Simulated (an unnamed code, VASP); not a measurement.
# MoSeS: VASP beside the unnamed code, part 2 of 2

Wanted: the spread between two codes on one cell, functional and k mesh. The cell is taken from a series of runs on this material, whose earlier steps may have relaxed, scaled, displaced or heated it; both programs get it as it stands.

VASP 6.6.1 and the unnamed code.

So far: The structure; VASP: single point, r2SCAN, spin-orbit coupling.

**3. The unnamed code: single point, r2SCAN, spin-orbit coupling**

Level of this step: the unnamed code beside VASP: Kohn-Sham DFT, plane waves, r2SCAN, spin-orbit coupling (unnamed code).

The unnamed code runs on its PAW fully relativistic soft_1 files.

The same cell, functional, mesh and smearing now go to the unnamed code, which takes its cutoff from its data sets.

Input file input.yaml:

```yaml
crystal:
  lattice:
    - [3.2525112014, 0.0, 0.0]
    - [-1.6262556007, 2.8167573265, 0.0]
    - [0.0, 0.0, 13.61727037]
  atoms:
    - { symbol: Mo, position: [0.0, 0.0, 0.25914775] }
    - { symbol: Mo, position: [0.0, 0.0, 0.74085225] }
    - { symbol: Se, position: [0.66666667, 0.33333333, 0.86488755] }
    - { symbol: Se, position: [0.33333333, 0.66666667, 0.13511245] }
    - { symbol: S, position: [0.33333333, 0.66666667, 0.3705878] }
    - { symbol: S, position: [0.66666667, 0.33333333, 0.6294122] }
kpoints:
  mp_grid: { grid: [12, 12, 2] }
  band_path:
    path:
      - [0.0, 0.0, 0.0]
      - [0.5, 0.0, 0.0]
      - [0.33333333, 0.33333333, 0.0]
      - [0.0, 0.0, 0.5]
      - [0.5, 0.0, 0.5]
      - [0.33333333, 0.33333333, 0.5]
    npoints: 1
hamiltonian:
  xc: r2scan
  pseudopotentials: { kind: paw_fr, paw: { folder: soft_1 } }
scf:
  occupations: { method: fermi_dirac, width: 0.02 }
  n_extra_bands: 12
magnetization:
  noncollinear: true
  spin_orbit: true
output:
  eigenvalues: true
  forces: true
  stress: true
```

The run is started by

```sh
> dft run input.yaml --threads 4 --pin off --max-ram 138240MiB --backend cuda --events-out ev --progress --plain --runs-dir out --devices 1 --max-vram 26GiB
```

Numbers of over 12 decimals in the logs are rounded to 6 here.

The log of the run:

```text
scf.n_extra_bands = 12 over 72 filled bands (N_el = 72.0): the run solves 84 bands
GPUs: using 1 of 1 available (devices: 1).
Engine: dft, x86_64-unknown-linux-gnu
Pseudopotentials: kind: paw_fr
Pseudopotential: Mo, paw, valence charge 14, recommended cutoff 500 eV (meta_gga), soft_1/Mo.paw
Pseudopotential: Se, paw, valence charge 16, recommended cutoff 500 eV (meta_gga), soft_1/Se.paw
Pseudopotential: S, paw, valence charge 6, recommended cutoff 500 eV (meta_gga), soft_1/S.paw
Functional definition: r2SCAN
  parameter k0 = 0.174
  parameter k1 = 0.065
  parameter a1 = 4.9479
  exchange = r2scan_x(k0 = k0, k1 = k1, a1 = a1)
  correlation = r2scan_c
non-collinear run that drives no moment, with spin-orbit: no starting moment large enough to seed its density (crystal.atoms[].spin), no starting occupations that ask for one, no magnetisation constraint and no magnetic field, so the semilocal B_xc is pinned to zero
device memory: the entry about to start is reckoned to put 6.8 GiB on a device that reports 25.6 GiB free
GPU FFT provider: cuFFT
GPU libraries: cuBLAS 13.8.2, cuFFT 12.4.0, cuSOLVER 12.3.4
Crystal: 6 atoms, lattice volume = 124.755 Å³
Basis set: ecut = 500 eV, 3151 PW (Γ), exchange–correlation on 96×96×400 points (64 copies of the dense FFT grid, shifted against one another)
Bands: 84, of which v1, the nominal top of the filled ones, is band 72 counted from 1 (71 counted from 0)
Symmetry: 12 space group operations + 12 with time reversal
Magnetic group: BNS 164.86 (UNI 1316), of the structure as read, at distance tolerance 5.0e-5 Å
k-points: 38 of 288
Projection manifold: j_resolved (fully-relativistic pseudo-atomic orbitals)
Non-local potential: Mo, projectors of the file, resolved by j, l = 0: 3, l = 1: 4, l = 2: 4, l = 3: 2
Non-local potential: Se, projectors of the file, resolved by j, l = 0: 2, l = 1: 4, l = 2: 6, l = 3: 2
Non-local potential: S, projectors of the file, resolved by j, l = 0: 2, l = 1: 4, l = 2: 2
PAW form: soft (Blöchl's): semilocal exchange-correlation on the pseudo side does not see the compensation charge
PAW frozen core: Mo, regenerated for the run's functional (the file was generated under x = pbe(κ = 0.804, μ = 0.219515), c = pbe(β = 0.066725))
PAW frozen core: Se, regenerated for the run's functional (the file was generated under x = pbe(κ = 0.804, μ = 0.219515), c = pbe(β = 0.066725))
PAW frozen core: S, regenerated for the run's functional (the file was generated under x = pbe(κ = 0.804, μ = 0.219515), c = pbe(β = 0.066725))
PAW one-centre angular grid: Mo, 590 points (default); XC on 224 Gauss nodes
PAW one-centre angular grid: Se, 590 points (default); XC on 283 of its mesh's 2701 points in the sphere
PAW one-centre angular grid: S, 302 points (default); XC on 160 Gauss nodes
Initial density: superposition of atomic densities (chi_scale 0.1, normalization cell, long waves kept (reshape's long-wave potential 0.43 eV rms))
Initial wavefunctions: pseudopotential atomic-orbital guess
GPU buffer pool allocated for 57600 grid points (all kernels)
GPU transforms: local potential and band sums: pruned to the plane-wave sphere, on 24×24×100
Functional: x = r2scan, c = r2scan; τ floored in thin density (d = 2e-4 eV/Å³)
SCF iter   1: F=—  HF=-22690.977184 eV  |F-HF|=—  |Δ(HF+E_count)|=         —  Δρ=5.10e-2  dr2=8.82e0  dr2_τ=4.16e-2  dr2_m=0.00e0 (ungated)  ethr=3.10e-3  |M|=0.00e0 ∫|m|=0.00e0 μB  |m|>n=0.0e0 m-floor=0.0e0 τ_xc=0.0e0  β_m=0.30  ⟨swp⟩=7.8  Hψ=7722  notcnv=0
preconditioner: auto → Resta (q_TF=auto, 2.489 Å⁻¹)  ε∞=6.9  [insulator: Δε(μ)=0.944 eV  Ē_g=8.186 eV  σ=0.020 eV  W_gap=1.00  n_scr=40 (ndim 8)  ℏωp=19.9 eV  f_vac=0.084  D(μ)=0.00/eV (n_scr^D=0)  ε∞_Penn≈6.9]
spin=Noncollinear: Resta preconditioning applied to the charge; magnetization (m_x, m_y, m_z) channels mix plain (no charge-response kernel on spin).
SCF iter   2: F=—  HF=-22690.133208 eV  |F-HF|=—  |Δ(HF+E_count)|=   8.44e-1  Δρ=3.44e-2  dr2=3.10e0  dr2_τ=9.90e-3  dr2_m=0.00e0 (ungated)  ethr=3.10e-3  |M|=0.00e0 ∫|m|=0.00e0 μB  |m|>n=0.0e0 m-floor=0.0e0 τ_xc=0.0e0  β_m=0.52  ⟨swp⟩=3.2  Hψ=2678  notcnv=0  defer=188
SCF iter   3: F=—  HF=-22689.644987 eV  |F-HF|=—  |Δ(HF+E_count)|=   4.88e-1  Δρ=1.18e-2  dr2=3.08e-1  dr2_τ=1.58e-3  dr2_m=0.00e0 (ungated)  ethr=3.10e-3  |M|=0.00e0 ∫|m|=0.00e0 μB  |m|>n=0.0e0 m-floor=0.0e0 τ_xc=0.0e0  β_m=0.72  ⟨swp⟩=3.0  Hψ=2595  notcnv=0  defer=188
SCF iter   4: F=—  HF=-22689.626561 eV  |F-HF|=—  |Δ(HF+E_count)|=   1.84e-2  Δρ=2.82e-3  dr2=1.80e-2  dr2_τ=5.31e-5  dr2_m=0.00e0 (ungated)  ethr=4.27e-4  |M|=0.00e0 ∫|m|=0.00e0 μB  |m|>n=0.0e0 m-floor=0.0e0 τ_xc=0.0e0  β_m=0.84  ⟨swp⟩=2.9  Hψ=2464  notcnv=0  defer=204
SCF iter   5: F=—  HF=-22689.628685 eV  |F-HF|=—  |Δ(HF+E_count)|=   2.12e-3  Δρ=1.26e-3  dr2=6.00e-3  dr2_τ=4.83e-5  dr2_m=0.00e0 (ungated)  ethr=2.50e-5  |M|=0.00e0 ∫|m|=0.00e0 μB  |m|>n=0.0e0 m-floor=0.0e0 τ_xc=0.0e0  β_m=0.74  ⟨swp⟩=2.5  Hψ=2948  notcnv=0  defer=204
SCF iter   6: F=—  HF=-22689.627625 eV  |F-HF|=—  |Δ(HF+E_count)|=   1.06e-3  Δρ=7.61e-4  dr2=1.84e-3  dr2_τ=3.13e-5  dr2_m=0.00e0 (ungated)  ethr=8.34e-6  |M|=0.00e0 ∫|m|=0.00e0 μB  |m|>n=0.0e0 m-floor=0.0e0 τ_xc=0.0e0  β_m=0.74  ⟨swp⟩=2.1  Hψ=2924  notcnv=0  defer=204
SCF iter   7: F=—  HF=-22689.627778 eV  |F-HF|=—  |Δ(HF+E_count)|=   1.53e-4  Δρ=3.67e-4  dr2=3.23e-4  dr2_τ=3.70e-6  dr2_m=0.00e0 (ungated)  ethr=2.55e-6  |M|=0.00e0 ∫|m|=0.00e0 μB  |m|>n=0.0e0 m-floor=0.0e0 τ_xc=0.0e0  β_m=0.84  ⟨swp⟩=2.1  Hψ=1997  notcnv=0  defer=204
SCF iter   8: F=—  HF=-22689.627550 eV  |F-HF|=—  |Δ(HF+E_count)|=   2.28e-4  Δρ=1.26e-4  dr2=5.45e-5  dr2_τ=5.37e-7  dr2_m=0.00e0 (ungated)  ethr=4.48e-7  |M|=0.00e0 ∫|m|=0.00e0 μB  |m|>n=0.0e0 m-floor=0.0e0 τ_xc=0.0e0  β_m=0.86  ⟨swp⟩=2.0  Hψ=2024  notcnv=0  defer=204
SCF iter   9: F=—  HF=-22689.627646 eV  |F-HF|=—  |Δ(HF+E_count)|=   9.62e-5  Δρ=3.63e-5  dr2=2.16e-6  dr2_τ=1.00e-8  dr2_m=0.00e0 (ungated)  ethr=7.57e-8  |M|=0.00e0 ∫|m|=0.00e0 μB  |m|>n=0.0e0 m-floor=0.0e0 τ_xc=0.0e0  β_m=0.93  ⟨swp⟩=2.0  Hψ=1951  notcnv=0  defer=204
SCF iter  10: F=—  HF=-22689.627648 eV  |F-HF|=—  |Δ(HF+E_count)|=   1.49e-6  Δρ=8.64e-6  dr2=1.44e-7  dr2_τ=1.25e-9  dr2_m=0.00e0 (ungated)  ethr=3.00e-9  |M|=0.00e0 ∫|m|=0.00e0 μB  |m|>n=0.0e0 m-floor=0.0e0 τ_xc=0.0e0  β_m=0.94  ⟨swp⟩=2.8  Hψ=2591  notcnv=0  defer=204
SCF iter  11: F=-22689.627648 eV  HF=-22689.627648 eV  |F-HF|=2.31e-9  |Δ(HF+E_count)|=   6.88e-8  Δρ=2.46e-6  dr2=6.38e-9  dr2_τ=4.27e-11  dr2_m=0.00e0 (ungated)  ethr=1.39e-10  |M|=0.00e0 ∫|m|=0.00e0 μB  |m|>n=0.0e0 m-floor=0.0e0 τ_xc=0.0e0  ⟨swp⟩=11.8  Hψ=6889  notcnv=0
SCF 1 converged in 11 iterations: F = -22689.627648 eV  dr2 = 6.38e-9
  greatest PAW one-centre occupation: 0.999 electrons in one spin orbital (limit 2), on the Mo atom at site 1 (counted from 0), in its partial waves of l = 0
concurrent solve slots: 3 of 4 are kept, ahead of what memory takes: no pass of the eigensolver takes more rounds on 3
device memory: the entry about to start is reckoned to put 2.6 GiB on a device that reports 29.3 GiB free (of which the cap on the GPU budget leaves the run 26.0 GiB)
NSCF: frozen V_eff on 6 k-points
SCF converged after 11 iterations
Magnetization: |M| = 0.0000 μB,  M = (+0.0000, +0.0000, +0.0000) μB
Absolute magnetization: 0.0000 μB (∫|m|)
  site 0: m = (+0.0000, +0.0000, +0.0000) μB, |m| = 0.0000 μB  (R = 1.00 Å)
  site 1: m = (+0.0000, +0.0000, +0.0000) μB, |m| = 0.0000 μB  (R = 1.00 Å)
  site 2: m = (+0.0000, +0.0000, +0.0000) μB, |m| = 0.0000 μB  (R = 1.04 Å)
  site 3: m = (+0.0000, +0.0000, +0.0000) μB, |m| = 0.0000 μB  (R = 1.04 Å)
  site 4: m = (+0.0000, +0.0000, +0.0000) μB, |m| = 0.0000 μB  (R = 1.00 Å)
  site 5: m = (+0.0000, +0.0000, +0.0000) μB, |m| = 0.0000 μB  (R = 1.00 Å)
Free energy (F): -22689.627648 eV
Harris-Foulkes:  -22689.627648 eV  (|F-HF|=2.31e-9)
Internal energy: -22689.627648 eV  (E = F + TS)
E sigma→0 (E₀):  -22689.627648 eV
Fermi energy:    10.445151 eV
--- Per-component energies (eV) ---
  E_band       = -1160.041502
  E_kinetic    = 1275.623619
  E_local      = -11355.741873  (includes V_loc(G=0)·N_el)
  E_nonlocal   = -343.739708
  E_hartree    = 5409.779406
  E_xc         = -671.995430
  E_vxc        = -863.977619  (∫ρ·V_xc dr)
  E_paw        = -11955.504211  (= ΣΔE_a)
  E_vpaw       = -742.587586  (= ΣTr[D̂ρ^β])
  E_aug_tail   = 0.000029  (compensation charges beyond the density's cutoff)
  E_vtau       = 50.824751  (kinetic-family band-sum trace: ∫τ·v_τ [+ j·A + Jᵃ·Aᵃ] dr)
  E_ewald      = -5043.893581
  E_core_change = -4.155898  (= ΣΔE_core)
  E_smearing   = -0.000000  (= −TS)
  E_closure    = 0.000000  (closes the sum)
  Σ components = -22689.627648   (vs F -22689.627648, Δ=0.00e0)
--- Forces (eV/Å), atoms counted from 1 ---
  atom   1  Mo    -0.00000000     0.00000000    -0.04336031
  atom   2  Mo     0.00000000    -0.00000000     0.04336031
  atom   3  Se     0.00000000     0.00000000    -0.03641658
  atom   4  Se     0.00000000    -0.00000000     0.03641658
  atom   5  S     -0.00000000    -0.00000000     0.02552600
  atom   6  S     -0.00000000     0.00000000    -0.02552600
  max |Σ_I F_I| component: 8.10e-18 eV/Å
--- Stress (GPa, compression-positive) ---
       -0.074228      -0.000000       0.000000
       -0.000000      -0.074228      -0.000000
       -0.000000      -0.000000      -0.098880
  P = ⅓ Tr σ = -0.0824 GPa (-0.824 kbar)
--- Band table (eV; the first three rows and the last of 38) ---
  k-point 0: bands = [... 68 lower, 9.1225, 9.1225, 9.9146, 9.9146, 12.2814, 12.2814, 12.3403, 12.3403, ... 8 higher]
  k-point 1: bands = [... 68 lower, 9.4236, 9.4236, 9.8225, 9.8225, 12.3029, 12.3029, 12.3143, 12.3143, ... 8 higher]
  k-point 2: bands = [... 68 lower, 9.1204, 9.1204, 9.7885, 9.7885, 12.1651, 12.1651, 12.2277, 12.2277, ... 8 higher]
  k-point 37: bands = [... 68 lower, 9.3017, 9.3017, 9.4736, 9.4736, 11.0104, 11.0104, 11.0302, 11.0302, ... 8 higher]
```

Wall time 13 s (1 × NVIDIA H100 80GB HBM3 (shared by up to 3 runs) with 4 threads of AMD EPYC 7R13 (Zen 3), shared host); peak memory 1.3 GiB.

Reading the cycles: dr2 is the Hartree energy of the density residual (eV), the measure of convergence; HF is the Harris–Foulkes estimate of the energy, which meets the free energy F at convergence.

**4. Side by side**

Known differences besides the potentials themselves: spin-orbit coupling enters by fully relativistic files in the unnamed code and inside the spheres in VASP; VASP keeps PBE cores, the unnamed code makes them for the functional; the data sets hold 72 valence electrons in the unnamed code (on its PAW fully relativistic soft_1 files) and 52 in VASP; the cutoff is 500 eV in the unnamed code and 550 eV in VASP. Total energies have different zeros and are not compared.

Both answers:

```csv
quantity,unnamed code,VASP,difference
pressure (GPa),-0.08,0.14,-0.22
gap on the k mesh (eV),1.094,1.105,-0.011
```

The largest component of a force difference here is 47 meV/Å. A gap on the mesh is an upper bound, since the band edges may lie between its points.

**5. What came out**

| Quantity | Value |
| --- | --- |
| r.m.s. force difference (single point, r2SCAN, spin-orbit coupling) | 21 meV/Å |

The r.m.s. force difference is 21 meV/Å (single point, r2SCAN, spin-orbit coupling), beyond the 12 meV/Å picked in this series as the mark of a large difference. The data sets hold unlike numbers of valence electrons (72 in the unnamed code and 52 in VASP), so part of the differences may come from the potentials. What causes the difference of the single point, r2SCAN, spin-orbit coupling pair stays open here. How closely two codes agree says nothing of how well the functional describes the real material.

[Lines on the potential files, build, host, timing and source positions are cut from VASP's logs without a mark.]

[Logs are printed without paths, hosts, clocks, repeated set-up lines and the standing remarks that a program may print on its own settings, such as how far it seeks lower states.]

[Hosts, paths, dates, database ids (printed as entryN), source tags and the programs' standing remarks are cut or masked in the printed files.]

[VASP runs that did not converge can be left out without a line of their own.]
